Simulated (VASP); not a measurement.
# IrRu (P-6m2) in VASP: single point with r2SCAN

Aim: the single point of IrRu with r2SCAN.

Everything below comes from runs of VASP 6.6.1. Logs are shortened: lines on timing, memory, paths and dates and some standing lists are left out, and cuts for length are marked.

## 1. The cell of the first run

It takes space group P-6m2 (No. 187, hexagonal). Conventional cell: a = 2.725 Å, b = 2.725 Å, c = 4.331 Å, α = 90.00°, β = 90.00°, γ = 120.00°. Ir (site symmetry -6m2) has 6 Ru at 2.68 Å and 6 Ir at 2.72 Å within 3.5 Å. Within 3.5 Å of Ru (site symmetry -6m2) lie 6 Ir at 2.68 Å and 6 Ru at 2.72 Å.

## 2. Single point, r2SCAN

Contents of POSCAR:

```
IrRu
1.0
    2.7249095873      0.0000000000      0.0000000000
   -1.3624547937      2.3598409256      0.0000000000
    0.0000000000      0.0000000000      4.3306952659
Ir Ru
1 1
Direct
    0.0000000000      0.0000000000      0.5000000000
    0.6666666667      0.3333333333      0.0000000000
```

Contents of INCAR.step1:

```
SYSTEM = IrRu
PREC = Accurate
ENCUT = 620
ISMEAR = 0
SIGMA = 0.05
LREAL = .FALSE.
LASPH = .TRUE.
NELM = 120
NBANDS = 24
GGA = PE
ALGO = Normal
EDIFF = 1E-5
LWAVE = .TRUE.
LCHARG = .FALSE.
GGA_COMPAT = .FALSE.
```

Contents of INCAR.step2:

```
SYSTEM = IrRu
PREC = Accurate
ENCUT = 620
EDIFF = 1E-6
ISMEAR = 0
SIGMA = 0.05
LREAL = .FALSE.
LASPH = .TRUE.
NELM = 120
ALGO = Normal
ISIF = 2
LWAVE = .FALSE.
LCHARG = .FALSE.
METAGGA = R2SCAN
LMIXTAU = .TRUE.
NBANDS = 24
ISTART = 1
GGA_COMPAT = .FALSE.
```

Contents of KPOINTS:

```
regular mesh
0
G
  14 14 8
  0 0 0
```

Potentials or basis: VASP PAW PBE potentials, release 64 (Ir_sv_GW, Ru_sv).

Launch:

```console
> cat potpaw_PBE.64/Ir_sv_GW/POTCAR potpaw_PBE.64/Ru_sv/POTCAR > POTCAR
> cp INCAR.step1 INCAR
> mpirun -np 1 vasp_std > vasp.out
> cp INCAR.step2 INCAR
> mpirun -np 1 vasp_std > vasp.out
```

OUTCAR:

```text
SYSTEM = IrRu
   PREC = Accurate
   ENCUT = 620
   EDIFF = 1E-6
   ISMEAR = 0
   LREAL = .FALSE.
   LASPH = .TRUE.
   NELM = 120
   ISIF = 2
   METAGGA = R2SCAN
   ISTART = 1

 ion  position               nearest neighbor table
   1  0.000  0.000  0.500-   2 2.68   2 2.68   2 2.68   2 2.68   2 2.68   2 2.68
   2  0.667  0.333  0.000-   1 2.68   1 2.68   1 2.68   1 2.68   1 2.68   1 2.68

  LATTYP: Found a hexagonal cell.
 ALAT       =     2.7249095873
 C/A-ratio  =     1.5892987004

  Lattice vectors:

 A1 = (   2.7249095873,   0.0000000000,   0.0000000000)
 A2 = (  -1.3624547937,   2.3598409256,   0.0000000000)
 A3 = (   0.0000000000,   0.0000000000,   4.3306952659)

Analysis of symmetry for initial positions (statically):
=====================================================================
 Subroutine PRICEL returns:
 Original cell was already a primitive cell.

 Routine SETGRP: Setting up the symmetry group for a
 hexagonal supercell.

 Subroutine GETGRP returns: Found 12 space group operations
 (whereof 12 operations were pure point group operations)
 out of a pool of 24 trial point group operations.

The static configuration has the point symmetry D_3h.

Analysis of symmetry for dynamics (positions and initial velocities):
=====================================================================
 Subroutine PRICEL returns:
 Original cell was already a primitive cell.

 Routine SETGRP: Setting up the symmetry group for a
 hexagonal supercell.

 Subroutine GETGRP returns: Found 12 space group operations
 (whereof 12 operations were pure point group operations)
 out of a pool of 24 trial point group operations.

The dynamic configuration has the point symmetry D_3h.

 Subroutine INISYM returns: Found 12 space group operations
 (whereof 12 operations are pure point group operations),
 and found     1 'primitive' translations

----------------------------------------------------------------------------------------

                                     Primitive cell

  volume of cell :      27.8479

  direct lattice vectors                    reciprocal lattice vectors
     2.724909587  0.000000000  0.000000000     0.366984653  0.211878688  0.000000000
    -1.362454794  2.359840926  0.000000000     0.000000000  0.423757377  0.000000000
     0.000000000  0.000000000  4.330695266     0.000000000  0.000000000  0.230909805

  length of vectors
     2.724909587  2.724909587  4.330695266     0.423757377  0.423757377  0.230909805

  position of ions in fractional coordinates (direct lattice)
     0.000000000  0.000000000  0.500000000
     0.666666667  0.333333333  0.000000000

  ion indices of the primitive-cell ions
   primitive index   ion index
                 1           1
                 2           2

----------------------------------------------------------------------------------------

 KPOINTS: regular mesh

Automatic generation of k-mesh.
 Grid dimensions read from file:
 generate k-points for:   14   14    8

 Generating k-lattice:

  Cartesian coordinates                     Fractional coordinates (reciprocal lattice)
     0.026213190  0.015134192  0.000000000     0.071428571  0.000000000  0.000000000
     0.000000000  0.030268384  0.000000000     0.000000000  0.071428571  0.000000000
     0.000000000  0.000000000  0.028863726     0.000000000  0.000000000  0.125000000

  Length of vectors
     0.030268384  0.030268384  0.028863726

  Shift w.r.t. Gamma in fractional coordinates (k-lattice)
     0.000000000  0.000000000  0.000000000

 Subroutine IBZKPT returns following result:
 ===========================================

 Found    120 irreducible k-points:

 Following reciprocal coordinates:
            Coordinates               Weight
  0.000000  0.000000  0.000000      1.000000
  0.071429  0.000000  0.000000      6.000000
  0.142857  0.000000  0.000000      6.000000
  0.214286  0.000000  0.000000      6.000000
  0.285714  0.000000  0.000000      6.000000
  0.357143  0.000000  0.000000      6.000000
[... 16 lines left out ...]
  0.285714  0.285714  0.000000      6.000000
  0.357143  0.285714  0.000000      6.000000
 [... further k-points ...]
   k-points           NKPTS =    120   k-points in BZ     NKDIM =    120   number of bands    NBANDS=     24
   number of dos      NEDOS =    301   number of ions     NIONS =      2
   total plane-waves  NPLWV =  20736
   dimension x,y,z NGX =    24 NGY =   24 NGZ =   36
   dimension x,y,z NGXF=    48 NGYF=   48 NGZF=   72
   ions per type =               1   1
   NGX,Y,Z   is equivalent  to a cutoff of  14.64, 14.64, 13.82 a.u.
   NGXF,Y,Z  is equivalent  to a cutoff of  29.28, 29.28, 27.64 a.u.
 SYSTEM =  IrRu
   PREC   = accura    normal or accurate (medium, high low for compatibility)
   ISTART =      1    job   : 0-new  1-cont  2-samecut
   ICHARG =      0    charge: 1-file 2-atom 10-const
   ISPIN  =      1    spin polarized calculation?
   LNONCOLLINEAR =      F non collinear calculations
   LSORBIT =      F    spin-orbit coupling
   LASPH  =      T    aspherical Exc in radial PAW
   ENCUT  =  620.0 eV  45.57 Ry    6.75 a.u.   5.53  5.53  8.79*2*pi/ulx,y,z
   NELM   =    120;   NELMIN=  2; NELMDL=  0     # of ELM steps
   EDIFF  = 0.1E-05   stopping-criterion for ELM
   LREAL  =      F    real-space projection
   EDIFFG = 0.1E-04   stopping-criterion for IOM
   NSW    =      0    number of steps for IOM
   IBRION =     -1    ionic relax: 0-MD 1-quasi-New 2-CG
   NFREE  =      0    steps in history (QN), initial steepest desc. (CG)
   ISIF   =      2    stress and relaxation
   ISYM   =      2    0-nonsym 1-usesym 2-fastsym
   POTIM  = 0.5000    time-step for ionic-motion
   TEBEG  =    0.0;   TEEND  =   0.0 temperature during run
   PSTRESS=    0.0 pullay stress
   NELECT =      33.0000    total number of electrons
   NUPDOWN=      -1.0000    fix difference up-down
   EMIN   =  10.00;   EMAX   =-10.00  energy-range for DOS
   EFERMI =   0.00;   METHOD = LEGACY
   ISMEAR =     0;   SIGMA  =   0.05  broadening in eV -4-tet -1-fermi 0-gaus
   EFERMI_NEDOS =   21; number of points for ismear=-14 and -15
   IALGO  =     38    algorithm
   IMIX   =      4    mixing-type and parameters
     AMIX     =   0.40;   BMIX     =  1.00
     AMIX_MAG =   1.60;   BMIX_MAG =  1.00
  volume/ion in A,a.u.               =      13.92        93.96
  Fermi-wavevector in a.u.,A,eV,Ry     =   1.732402  3.273765 40.834029  3.001216
  Thomas-Fermi vector in A             =   2.806585
   LORBIT       =      0    0 simple, 1 ext, 2 COOP (PROOUT), +10 PAW based schemes
   METAGGA = R2SCAN    functional components
   LHFCALC =     F    Hartree Fock is set to
   AEXX    =    0.0000 exact exchange contribution
   IVDW    =     0    specifies the selected vdW correction
   LEPSILON=     F    determine dielectric tensor
   LRPA    =     F    only Hartree local field effects (RPA)
 non-spin polarized calculation
 Gauss-broadening in eV      SIGMA  =   0.05
  energy-cutoff  :      620.00
  volume of cell :       27.85
 maximum number of plane-waves:      1014
 NGX is ok and might be reduce to    24
   NGX = 11   NGY = 11   NGZ = 17

 number of electron      32.9999999 magnetization

 Free energy of the ion-electron system (eV)
  ---------------------------------------------------
  ext. energy  EPLUGINS =         0.00000000
  ---------------------------------------------------
  free energy    TOTEN  =       -78.45047540 eV

  energy without entropy =      -78.44883485  energy(sigma->0) =      -78.44965512

 E-fermi :  13.9255     XC(G=0): -15.6935

 val. band max:       13.9186680198   @ k =   0.2143   0.0714   0.3750
 cond. band min:      13.9278968925   @ k =   0.2143   0.2143   0.2500
 fundamental gap:      0.0092288727
 Fermi energy:        13.9255243477

 k-point     1 :       0.0000    0.0000    0.0000
  band No.  band energies     occupation
      1     -81.2330      2.00000
      2     -61.5504      2.00000
      3     -37.5065      2.00000
      4     -37.1282      2.00000
      5     -37.1282      2.00000
      6     -30.8019      2.00000
[... 16 lines left out ...]
     23      31.2104      0.00000
     24      32.0848      0.00000

 k-point     2 :       0.0714    0.0000    0.0000
  band No.  band energies     occupation
      1     -81.2307      2.00000
      2     -61.5452      2.00000
      3     -37.5010      2.00000
      4     -37.1598      2.00000
      5     -37.1358      2.00000
      6     -30.7989      2.00000
[... 16 lines left out ...]
     23      31.4492      0.00000
     24      32.3687      0.00000

 k-point     3 :       0.1429    0.0000    0.0000
  band No.  band energies     occupation
      1     -81.2245      2.00000
      2     -61.5306      2.00000
      3     -37.4856      2.00000
      4     -37.2478      2.00000
      5     -37.1571      2.00000
      6     -30.7905      2.00000
[... 16 lines left out ...]
     23      31.9655      0.00000
     24      32.6442      0.00000

 k-point     4 :       0.2143    0.0000    0.0000
  band No.  band energies     occupation
      1     -81.2150      2.00000
      2     -61.5094      2.00000
      3     -37.4632      2.00000
      4     -37.3733      2.00000
      5     -37.1878      2.00000
      6     -30.7782      2.00000
[... 16 lines left out ...]
     23      31.3541      0.00000
     24      31.9158      0.00000

 k-point     5 :       0.2857    0.0000    0.0000
  band No.  band energies     occupation
      1     -81.2044      2.00000
      2     -61.4857      2.00000
      3     -37.5108      2.00000
      4     -37.4382      2.00000
      5     -37.2215      2.00000
      6     -30.7799      2.00000
[... 451 lines left out ...]
 k-point    22 :       0.3571    0.2143    0.0000
  band No.  band energies     occupation
      1     -81.1823      2.00000
      2     -61.4362      2.00000
      3     -37.6622      2.00000
      4     -37.4269      2.00000
      5     -37.3857      2.00000
      6     -30.9591      2.00000
[... 16 lines left out ...]
     23      27.1329      0.00000
     24      29.1358      0.00000

 k-point    23 :       0.2857    0.2857    0.0000
  band No.  band energies     occupation
      1     -81.1817      2.00000
      2     -61.4350      2.00000
      3     -37.6278      2.00000
      4     -37.4705      2.00000
      5     -37.3845      2.00000
      6     -30.9173      2.00000
[... 16 lines left out ...]
     23      27.4875      0.00000
     24      29.8429      0.00000

 k-point    24 :       0.3571    0.2857    0.0000
  band No.  band energies     occupation
      1     -81.1803      2.00000
      2     -61.4317      2.00000
      3     -37.6076      2.00000
      4     -37.5147      2.00000
      5     -37.3810      2.00000
      6     -30.8926      2.00000
[... 16 lines left out ...]
     23      28.4102      0.00000
     24      28.9834      0.00000

 [... further k-points ...]
[... 5 lines left out ...]
  --------------------------------------------------------------------------------------
  -------------------------------------------------------------------------------------
  Total       -0.4326510     -0.4326510     -0.3920802      0.0000000      0.0000000      0.0000000
  in kB      -24.8917758    -24.8917758    -22.5576085      0.0000000      0.0000000      0.0000000
  external PRESSURE =     -24.1137200 kB  Pullay stress =       0.0000000 kB

 VOLUME and BASIS-vectors are now :
 -----------------------------------------------------------------------------
  energy-cutoff  :      620.00
  volume of cell :       27.85
      direct lattice vectors                 reciprocal lattice vectors
     2.724909587  0.000000000  0.000000000     0.366984653  0.211878688  0.000000000
    -1.362454794  2.359840926  0.000000000     0.000000000  0.423757377  0.000000000
     0.000000000  0.000000000  4.330695266     0.000000000  0.000000000  0.230909805

 POSITION                                       TOTAL-FORCE (eV/Angst)
 -----------------------------------------------------------------------------------
      0.00000      0.00000      2.16535         0.000000     -0.000000      0.000000
      1.36245      0.78661      0.00000        -0.000000      0.000000      0.000000
 -----------------------------------------------------------------------------------
    total drift:                               -0.000000      0.000000      0.000000

  FREE ENERGIE OF THE ION-ELECTRON SYSTEM (eV)
  ---------------------------------------------------
  free  energy   TOTEN  =       -78.4504753981 eV

  energy  without entropy=      -78.4488348476  energy(sigma->0) =      -78.44965512
```

It took 2.8 min on 1 thread of Intel Xeon 6975P-C (Granite Rapids), shared host; peak memory 0.26 GiB.

Results:

| Quantity | Value |
| --- | --- |
| Free energy | -78.4505 eV |
| Pressure | -2.4 GPa |
| Band gap on the k mesh | zero (an odd number of electrons rules out a gap without spin polarisation) |

Stress tensor (GPa, compression positive):
```
-2.49  0.00  0.00
 0.00 -2.49  0.00
 0.00  0.00 -2.26
```

Caveat: the PAW data sets were made with another functional, which shifts forces and pressure a little; spin-orbit coupling is left out, which moves the levels of the heavy elements.
